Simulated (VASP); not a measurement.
# RbLuO2 (R-3m) in VASP: a series of runs, part 2 of 2

VASP 6.6.1. Earlier steps stand in the parts before.

## (3) Single point, PBEsol (16.62 Å³/atom)

This run uses another cell than the first one, of 16.62 Å³/atom.

The input, INCAR:

```
SYSTEM = RbLuO2
PREC = Accurate ; ENCUT = 520
EDIFF = 1E-6 ; ISMEAR = -1
SIGMA = 0.03 ; LREAL = .False.
LASPH = .True. ; NELM = 80
ALGO = Normal ; ISIF = 2
LWAVE = .False. ; LCHARG = .False.
GGA = PS ; NBANDS = 31
```

The input, KPOINTS:

```
regular mesh
0
Gamma
  10 10 10
  0 0 0
```

The input, POSCAR:

```
RbLuO2
1.0
    1.7223717821      0.9944118120      6.4673308172
   -1.7223717821      0.9944118120      6.4673308172
    0.0000000000     -1.9888236241      6.4673308172
Rb Lu O
1 1 2
Direct
    0.0000000000      0.0000000000      0.0000000000
    0.5000000000      0.5000000000      0.5000000000
    0.2230000000      0.2230000000      0.2230000000
    0.7770000000      0.7770000000      0.7770000000
```

Potentials or basis: VASP PAW PBE potentials, release 64 (Rb_sv, Lu, O).

The run is started by

```sh
> cat potpaw_PBE.64/Rb_sv/POTCAR potpaw_PBE.64/Lu/POTCAR potpaw_PBE.64/O/POTCAR > POTCAR
> mpirun -np 1 vasp_std > vasp.out
```

OUTCAR:

```text
SYSTEM = RbLuO2
   PREC = Accurate
   ENCUT = 520
   EDIFF = 1E-6
   ISMEAR = -1
   LREAL = .False.
   LASPH = .True.
   NELM = 80
   ISIF = 2
   GGA = PS

 ion  position               nearest neighbor table
   1  0.000  0.000  0.000-   4 2.92   4 2.92   3 2.92   3 2.92   4 2.92   3 2.92   2 3.80   2 3.80
                             2 3.80   2 3.80   2 3.80   2 3.80
   2  0.500  0.500  0.500-   3 2.27   4 2.27   3 2.27   3 2.27   4 2.27   4 2.27   1 3.80   1 3.80
                             1 3.80   1 3.80   1 3.80   1 3.80
   3  0.223  0.223  0.223-   2 2.27   2 2.27   2 2.27   1 2.92   1 2.92   1 2.92
   4  0.777  0.777  0.777-   2 2.27   2 2.27   2 2.27   1 2.92   1 2.92   1 2.92

  LATTYP: Found a trigonal (rhomboedric) cell.
 ALAT       =     6.7662240065
 COS(alpha) =     0.8704041616

  Lattice vectors:

 A1 = (   1.7223717821,   0.9944118120,   6.4673308172)
 A2 = (  -1.7223717821,   0.9944118120,   6.4673308172)
 A3 = (   0.0000000000,  -1.9888236241,   6.4673308172)

Analysis of symmetry for initial positions (statically):
=====================================================================
 Subroutine PRICEL returns:
 Original cell was already a primitive cell.

 Routine SETGRP: Setting up the symmetry group for a
 trigonal (rhombohedral) supercell.

 Subroutine GETGRP returns: Found 12 space group operations
 (whereof 12 operations were pure point group operations)
 out of a pool of 12 trial point group operations.

The static configuration has the point symmetry D_3d.

Analysis of symmetry for dynamics (positions and initial velocities):
=====================================================================
 Subroutine PRICEL returns:
 Original cell was already a primitive cell.

 Routine SETGRP: Setting up the symmetry group for a
 trigonal (rhombohedral) supercell.

 Subroutine GETGRP returns: Found 12 space group operations
 (whereof 12 operations were pure point group operations)
[... 117 lines left out ...]
   NELECT =      46.0000    total number of electrons
   NUPDOWN=      -1.0000    fix difference up-down
   EMIN   =  10.00;   EMAX   =-10.00  energy-range for DOS
   EFERMI =   0.00;   METHOD = LEGACY
   ISMEAR =    -1;   SIGMA  =   0.03  broadening in eV -4-tet -1-fermi 0-gaus
   EFERMI_NEDOS =   21; number of points for ismear=-14 and -15
   IALGO  =     38    algorithm
   IMIX   =      4    mixing-type and parameters
     AMIX     =   0.40;   BMIX     =  1.00
     AMIX_MAG =   1.60;   BMIX_MAG =  1.00
  volume/ion in A,a.u.               =      16.62       112.13
  Fermi-wavevector in a.u.,A,eV,Ry     =   1.448119  2.736548 28.532082  2.097049
  Thomas-Fermi vector in A             =   2.565996
   LORBIT       =      0    0 simple, 1 ext, 2 COOP (PROOUT), +10 PAW based schemes
   GGA     = PS    functional components
   LHFCALC =     F    Hartree Fock is set to
   AEXX    =    0.0000 exact exchange contribution
   IVDW    =     0    specifies the selected vdW correction
   LEPSILON=     F    determine dielectric tensor
   LRPA    =     F    only Hartree local field effects (RPA)
 non-spin polarized calculation
  energy-cutoff  :      520.00
  volume of cell :       66.46
 maximum number of plane-waves:      1821
   NGX = 25   NGY = 25   NGZ = 25

 number of electron      46.0000004 magnetization

 Free energy of the ion-electron system (eV)
  ---------------------------------------------------
  ext. energy  EPLUGINS =         0.00000000
  ---------------------------------------------------
  free energy    TOTEN  =       -27.31854544 eV

  energy without entropy =      -27.31854544  energy(sigma->0) =      -27.31854544

 E-fermi :   1.8867     XC(G=0): -10.6399

 val. band max:        1.2341436202   @ k =   0.0000   0.0000   0.0000
 cond. band min:       4.3398101074   @ k =   0.0000   0.0000   0.0000
 fundamental gap:      3.1056664872
 Fermi energy:         1.8867417230

 k-point     1 :       0.0000    0.0000    0.0000
  band No.  band energies     occupation
      1     -52.0310      2.00000
      2     -24.9116      2.00000
      3     -23.1021      2.00000
      4     -22.5448      2.00000
      5     -22.5448      2.00000
      6     -14.9531      2.00000
[... 805 lines left out ...]
     30      10.0096      0.00000
     31      11.4280      0.00000

 [... further k-points ...]
[... 5 lines left out ...]
  --------------------------------------------------------------------------------------
  -------------------------------------------------------------------------------------
  Total       -1.3281062     -1.3281062     -0.4395152      0.0000000      0.0000000      0.0000000
  in kB      -32.0165034    -32.0165034    -10.5953429      0.0000000      0.0000000      0.0000000
  external PRESSURE =     -24.8761165 kB  Pullay stress =       0.0000000 kB

 VOLUME and BASIS-vectors are now :
 -----------------------------------------------------------------------------
  energy-cutoff  :      520.00
  volume of cell :       66.46
      direct lattice vectors                 reciprocal lattice vectors
     1.722371782  0.994411812  6.467330817     0.290297371  0.167603265  0.051541098
    -1.722371782  0.994411812  6.467330817    -0.290297371  0.167603265  0.051541098
     0.000000000 -1.988823624  6.467330817     0.000000000 -0.335206530  0.051541098

 POSITION                                       TOTAL-FORCE (eV/Angst)
 -----------------------------------------------------------------------------------
      0.00000      0.00000      0.00000         0.000000      0.000000     -0.000000
      0.00000     -0.00000      9.70100         0.000000      0.000000     -0.000000
      0.00000     -0.00000      4.32664         0.000000     -0.000000      0.305972
      0.00000     -0.00000     15.07535         0.000000      0.000000     -0.305972
 -----------------------------------------------------------------------------------
    total drift:                                0.000000      0.000000      0.000000

  FREE ENERGIE OF THE ION-ELECTRON SYSTEM (eV)
  ---------------------------------------------------
  free  energy   TOTEN  =       -27.3185454354 eV

  energy  without entropy=      -27.3185454354  energy(sigma->0) =      -27.31854544
```

It took 8 min on 1 thread of AMD EPYC 9R45 (Zen 5), shared host; peak memory 0.51 GiB.

Results:

```
Free energy            : -27.3185 eV
Pressure               : -2.5 GPa
Largest force          : 0.306 eV/Å
Band gap on the k mesh : 3.11 eV
```

Forces in eV/Å, atoms in the order of the input:
```
Rb   0.000  0.000  0.000
Lu   0.000  0.000  0.000
O    0.000  0.000  0.306
O    0.000  0.000 -0.306
```

Caveat: the PAW data sets were made with another functional, which shifts forces and pressure a little; spin-orbit coupling is left out, which moves the levels of the heavy elements.
